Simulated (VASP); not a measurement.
# Ta2O5 (I-42m) in VASP: further runs

Ta2O5 is run at these levels: r2SCAN; tasks: single point.

All numbers are computed with VASP 6.6.1; they aren't measurements. Logs are shortened: lines on timing, memory, paths and dates and some standing lists are left out, and cuts for length are marked.

## 1. The cell of the first run

Symmetry: I-42m, No. 121, tetragonal system. The conventional cell has a = 5.247 Å, b = 5.247 Å, c = 9.551 Å, α = 90.00°, β = 90.00°, γ = 90.00°. Ta (site symmetry 2mm) has 5 O at 1.88 to 1.94 Å within 2.5 Å. Within 2.5 Å of O (site symmetry -42m) lie 2 Ta at 1.88 Å. Within 2.5 Å of O (site symmetry m) lie 2 Ta at 1.91 to 1.94 Å.

## 2. Single point, r2SCAN (atoms displaced along a vibrational mode)

File POSCAR:

```
Ta2O5
1.0
   -2.6235558931      2.6235558931      4.7757106043
    2.6235558931     -2.6235558931      4.7757106043
    2.6235558931      2.6235558931     -4.7757106043
Ta O
2 5
Direct
    0.1972472311      0.1972472311      0.0000000000
    0.8027527689      0.8027527689      0.0000000000
    0.0000000000      0.0000000000      0.0000000000
    0.4954441817     -0.0143797157      0.0000000000
   -0.0143797157      0.4954441817      0.0000000000
    0.0143797157      0.0143797157      0.5098238974
    0.5045558183      0.5045558183      0.4901761026
```

File INCAR.step1:

```
SYSTEM = Ta2O5
ALGO = Normal
EDIFF = 1E-4
ENCUT = 520
GGA = PE
ISMEAR = 0
LASPH = .True.
LCHARG = .False.
LREAL = .False.
LWAVE = .True.
NBANDS = 35
NELM = 80
PREC = Accurate
SIGMA = 0.05
```

File INCAR.step2:

```
SYSTEM = Ta2O5
ALGO = Normal
EDIFF = 1E-6
ENCUT = 520
ISIF = 2
ISMEAR = 0
ISTART = 1
LASPH = .True.
LCHARG = .True.
LELF = .True.
LMIXTAU = .True.
LREAL = .False.
LVHAR = .True.
LWAVE = .False.
METAGGA = R2SCAN
NBANDS = 35
NELM = 80
PREC = Accurate
SIGMA = 0.05
```

File KPOINTS:

```
k-points
0
Gamma
  8 8 8
  0 0 0
```

Potentials or basis: VASP PAW PBE potentials, release 64 (Ta_pv, O).

Launch:

```console
cat potpaw_PBE.64/Ta_pv/POTCAR potpaw_PBE.64/O/POTCAR > POTCAR
cp INCAR.step1 INCAR
mpirun -np 1 vasp_std > vasp.out
cp INCAR.step2 INCAR
mpirun -np 1 vasp_std > vasp.out
```

OUTCAR:

```text
SYSTEM = Ta2O5
   EDIFF = 1E-6
   ENCUT = 520
   ISIF = 2
   ISMEAR = 0
   ISTART = 1
   LASPH = .True.
   LREAL = .False.
   METAGGA = R2SCAN
   NELM = 80
   PREC = Accurate

 ion  position               nearest neighbor table
   1  0.197  0.197  0.000-   3 1.88   7 1.91   6 1.91   4 1.94   5 1.94
   2  0.803  0.803  0.000-   3 1.88   4 1.91   5 1.91   6 1.94   7 1.94
   3  0.000  0.000  0.000-   1 1.88   2 1.88
   4  0.495  0.986  0.000-   2 1.91   1 1.94
   5  0.986  0.495  0.000-   2 1.91   1 1.94
   6  0.014  0.014  0.510-   1 1.91   2 1.94
   7  0.505  0.505  0.490-   1 1.91   2 1.94

  LATTYP: Found a body centered tetragonal cell.
 ALAT       =     5.2471117862
 C/A-ratio  =     1.8203197488

  Lattice vectors:

 A1 = (  -2.6235558931,   2.6235558931,   4.7757106043)
 A2 = (   2.6235558931,  -2.6235558931,   4.7757106043)
 A3 = (   2.6235558931,   2.6235558931,  -4.7757106043)

Analysis of symmetry for initial positions (statically):
=====================================================================
 Subroutine PRICEL returns:
 Original cell was already a primitive cell.

 Routine SETGRP: Setting up the symmetry group for a
 body centered tetragonal supercell.

 Subroutine GETGRP returns: Found  8 space group operations
 (whereof  8 operations were pure point group operations)
 out of a pool of 16 trial point group operations.

The static configuration has the point symmetry D_2d.

Analysis of symmetry for dynamics (positions and initial velocities):
=====================================================================
 Subroutine PRICEL returns:
 Original cell was already a primitive cell.

 Routine SETGRP: Setting up the symmetry group for a
 body centered tetragonal supercell.

 Subroutine GETGRP returns: Found  8 space group operations
 (whereof  8 operations were pure point group operations)
 out of a pool of 16 trial point group operations.

The dynamic configuration has the point symmetry D_2d.

 Subroutine INISYM returns: Found  8 space group operations
 (whereof  8 operations are pure point group operations),
 and found     1 'primitive' translations

----------------------------------------------------------------------------------------

                                     Primitive cell

  volume of cell :     131.4857

  direct lattice vectors                    reciprocal lattice vectors
    -2.623555893  2.623555893  4.775710604     0.000000000  0.190581036  0.104696461
     2.623555893 -2.623555893  4.775710604     0.190581036  0.000000000  0.104696461
     2.623555893  2.623555893 -4.775710604     0.190581036  0.190581036  0.000000000

  length of vectors
     6.047603064  6.047603064  6.047603064     0.217445350  0.217445350  0.269522286

  position of ions in fractional coordinates (direct lattice)
     0.197247231  0.197247231  0.000000000
     0.802752769  0.802752769  0.000000000
     0.000000000  0.000000000  0.000000000
     0.495444182  0.985620284  0.000000000
     0.985620284  0.495444182  0.000000000
     0.014379716  0.014379716  0.509823897
     0.504555818  0.504555818  0.490176103

  ion indices of the primitive-cell ions
   primitive index   ion index
                 1           1
                 2           2
                 3           3
                 4           4
                 5           5
                 6           6
                 7           7

----------------------------------------------------------------------------------------

 KPOINTS: k-points

Automatic generation of k-mesh.
 Grid dimensions read from file:
 generate k-points for:    8    8    8

 Generating k-lattice:

  Cartesian coordinates                     Fractional coordinates (reciprocal lattice)
     0.000000000  0.023822629  0.013087058     0.125000000  0.000000000 -0.000000000
     0.023822629  0.000000000  0.013087058     0.000000000  0.125000000 -0.000000000
     0.023822629  0.023822629  0.000000000     0.000000000  0.000000000  0.125000000

  Length of vectors
     0.027180669  0.027180669  0.033690286

  Shift w.r.t. Gamma in fractional coordinates (k-lattice)
     0.000000000  0.000000000  0.000000000

 Subroutine IBZKPT returns following result:
 ===========================================

 Found     59 irreducible k-points:

 Following reciprocal coordinates:
            Coordinates               Weight
  0.000000  0.000000  0.000000      1.000000
  0.125000  0.000000 -0.000000      8.000000
  0.250000  0.000000 -0.000000      8.000000
  0.375000  0.000000 -0.000000      8.000000
  0.500000  0.000000 -0.000000      4.000000
  0.125000  0.125000 -0.000000      8.000000
[... 16 lines left out ...]
  0.250000  0.125000  0.125000     16.000000
  0.375000  0.125000  0.125000      8.000000
 [... further k-points ...]
   k-points           NKPTS =     59   k-points in BZ     NKDIM =     59   number of bands    NBANDS=     35
   number of dos      NEDOS =    301   number of ions     NIONS =      7
   total plane-waves  NPLWV = 110592
   dimension x,y,z NGX =    48 NGY =   48 NGZ =   48
   dimension x,y,z NGXF=    96 NGYF=   96 NGZF=   96
   ions per type =               2   5
   NGX,Y,Z   is equivalent  to a cutoff of  13.19, 13.19, 13.19 a.u.
   NGXF,Y,Z  is equivalent  to a cutoff of  26.39, 26.39, 26.39 a.u.
 SYSTEM =  Ta2O5
   PREC   = accura    normal or accurate (medium, high low for compatibility)
   ISTART =      1    job   : 0-new  1-cont  2-samecut
   ICHARG =      0    charge: 1-file 2-atom 10-const
   ISPIN  =      1    spin polarized calculation?
   LNONCOLLINEAR =      F non collinear calculations
   LSORBIT =      F    spin-orbit coupling
   LASPH  =      T    aspherical Exc in radial PAW
   ENCUT  =  520.0 eV  38.22 Ry    6.18 a.u.  11.24 11.24 11.24*2*pi/ulx,y,z
   NELM   =     80;   NELMIN=  2; NELMDL=  0     # of ELM steps
   EDIFF  = 0.1E-05   stopping-criterion for ELM
   LREAL  =      F    real-space projection
   EDIFFG = 0.1E-04   stopping-criterion for IOM
   NSW    =      0    number of steps for IOM
   IBRION =     -1    ionic relax: 0-MD 1-quasi-New 2-CG
   NFREE  =      0    steps in history (QN), initial steepest desc. (CG)
   ISIF   =      2    stress and relaxation
   ISYM   =      2    0-nonsym 1-usesym 2-fastsym
   POTIM  = 0.5000    time-step for ionic-motion
   TEBEG  =    0.0;   TEEND  =   0.0 temperature during run
   PSTRESS=    0.0 pullay stress
   NELECT =      52.0000    total number of electrons
   NUPDOWN=      -1.0000    fix difference up-down
   EMIN   =  10.00;   EMAX   =-10.00  energy-range for DOS
   EFERMI =   0.00;   METHOD = LEGACY
   ISMEAR =     0;   SIGMA  =   0.05  broadening in eV -4-tet -1-fermi 0-gaus
   EFERMI_NEDOS =   21; number of points for ismear=-14 and -15
   IALGO  =     38    algorithm
   IMIX   =      4    mixing-type and parameters
     AMIX     =   0.40;   BMIX     =  1.00
     AMIX_MAG =   1.60;   BMIX_MAG =  1.00
  volume/ion in A,a.u.               =      18.78       126.76
  Fermi-wavevector in a.u.,A,eV,Ry     =   1.201664  2.270816 19.646765  1.443996
  Thomas-Fermi vector in A             =   2.337467
   LORBIT       =      0    0 simple, 1 ext, 2 COOP (PROOUT), +10 PAW based schemes
   METAGGA = R2SCAN    functional components
   LHFCALC =     F    Hartree Fock is set to
   AEXX    =    0.0000 exact exchange contribution
   IVDW    =     0    specifies the selected vdW correction
   LEPSILON=     F    determine dielectric tensor
   LRPA    =     F    only Hartree local field effects (RPA)
 non-spin polarized calculation
 Gauss-broadening in eV      SIGMA  =   0.05
  energy-cutoff  :      520.00
  volume of cell :      131.49
 maximum number of plane-waves:      3568
 NGX is ok and might be reduce to    48
   NGX = 23   NGY = 23   NGZ = 23

 number of electron      51.9999995 magnetization

 Free energy of the ion-electron system (eV)
  ---------------------------------------------------
  ext. energy  EPLUGINS =         0.00000000
  ---------------------------------------------------
  free energy    TOTEN  =      -147.43141054 eV

  energy without entropy =     -147.43141054  energy(sigma->0) =     -147.43141054

 E-fermi :  -0.1862     XC(G=0):  -8.6220

 val. band max:       -0.4532767608   @ k =   0.5000   0.5000   0.5000
 cond. band min:       1.7069840278   @ k =   0.0000   0.0000   0.0000
 fundamental gap:      2.1602607886
 Fermi energy:        -0.1861995777

 k-point     1 :       0.0000    0.0000    0.0000
  band No.  band energies     occupation
      1     -36.8723      2.00000
      2     -36.7489      2.00000
      3     -36.6240      2.00000
      4     -36.6240      2.00000
      5     -36.4915      2.00000
      6     -36.4915      2.00000
[... 27 lines left out ...]
     34       6.6682      0.00000
     35       6.6682      0.00000

 k-point     2 :       0.1250    0.0000   -0.0000
  band No.  band energies     occupation
      1     -36.8718      2.00000
      2     -36.7505      2.00000
      3     -36.6191      2.00000
      4     -36.6185      2.00000
      5     -36.4964      2.00000
      6     -36.4963      2.00000
[... 27 lines left out ...]
     34       6.4994      0.00000
     35       6.7095      0.00000

 k-point     3 :       0.2500    0.0000   -0.0000
  band No.  band energies     occupation
      1     -36.8708      2.00000
      2     -36.7540      2.00000
      3     -36.6055      2.00000
      4     -36.6036      2.00000
      5     -36.5104      2.00000
      6     -36.5098      2.00000
[... 27 lines left out ...]
     34       6.0873      0.00000
     35       6.8496      0.00000
[... 723 lines left out ...]
 k-point    23 :       0.2500    0.1250    0.1250
  band No.  band energies     occupation
      1     -36.8689      2.00000
      2     -36.7557      2.00000
      3     -36.6240      2.00000
      4     -36.5897      2.00000
      5     -36.5249      2.00000
      6     -36.4918      2.00000
[... 27 lines left out ...]
     34       6.1500      0.00000
     35       6.4402      0.00000

 k-point    24 :       0.3750    0.1250    0.1250
  band No.  band energies     occupation
      1     -36.8683      2.00000
      2     -36.7564      2.00000
      3     -36.6107      2.00000
      4     -36.6101      2.00000
      5     -36.5049      2.00000
      6     -36.5047      2.00000
[... 27 lines left out ...]
     34       5.7197      0.00000
     35       6.6273      0.00000

 [... further k-points ...]
[... 5 lines left out ...]
  --------------------------------------------------------------------------------------
  -------------------------------------------------------------------------------------
  Total        0.3075799      0.3075799      0.6357312      0.0000000      0.0000000      0.0000000
  in kB        3.7479159      3.7479159      7.7464988      0.0000000      0.0000000      0.0000000
  external PRESSURE =       5.0807768 kB  Pullay stress =       0.0000000 kB

 VOLUME and BASIS-vectors are now :
 -----------------------------------------------------------------------------
  energy-cutoff  :      520.00
  volume of cell :      131.49
      direct lattice vectors                 reciprocal lattice vectors
    -2.623555893  2.623555893  4.775710604     0.000000000  0.190581036  0.104696461
     2.623555893 -2.623555893  4.775710604     0.190581036  0.000000000  0.104696461
     2.623555893  2.623555893 -4.775710604     0.190581036  0.190581036  0.000000000

 POSITION                                       TOTAL-FORCE (eV/Angst)
 -----------------------------------------------------------------------------------
      0.00000      0.00000      1.88399        -0.000000     -0.000000      0.150277
      0.00000      0.00000      7.66743         0.000000     -0.000000     -0.150277
      0.00000      0.00000      0.00000         0.000000     -0.000000     -0.000000
      1.28600     -1.28600      7.07314        -0.035925      0.035925     -0.181812
     -1.28600      1.28600      7.07314         0.035925     -0.035925     -0.181812
      1.33755      1.33755     -2.29742         0.035925      0.035925      0.181812
      1.28600      1.28600      2.47829        -0.035925     -0.035925      0.181812
 -----------------------------------------------------------------------------------
    total drift:                               -0.000003     -0.000003     -0.000002

  FREE ENERGIE OF THE ION-ELECTRON SYSTEM (eV)
  ---------------------------------------------------
  free  energy   TOTEN  =      -147.4314105444 eV

  energy  without entropy=     -147.4314105444  energy(sigma->0) =     -147.43141054
```

Wall time 48 min (1 thread of Intel Xeon 8259CL, shared host); peak memory 0.46 GiB.

Results:

| Item | Value |
| --- | --- |
| Free energy | -147.4314 eV |
| Pressure | 0.5 GPa |
| Largest force | 0.189 eV/Å |
| Band gap on the k mesh | 2.16 eV |

Forces on the atoms (eV/Å):
```
Ta   0.000  0.000  0.150
Ta   0.000  0.000 -0.150
O    0.000  0.000  0.000
O   -0.036  0.036 -0.182
O    0.036 -0.036 -0.182
O    0.036  0.036  0.182
O   -0.036 -0.036  0.182
```

Caveat: the cell differs from its parent crystal (atoms displaced along a vibrational mode); the PAW data sets were made with another functional, which shifts forces and pressure a little; spin-orbit coupling is left out, which moves the levels of the heavy elements. A k mesh can miss the band edges.

[end of part 1 of 2]
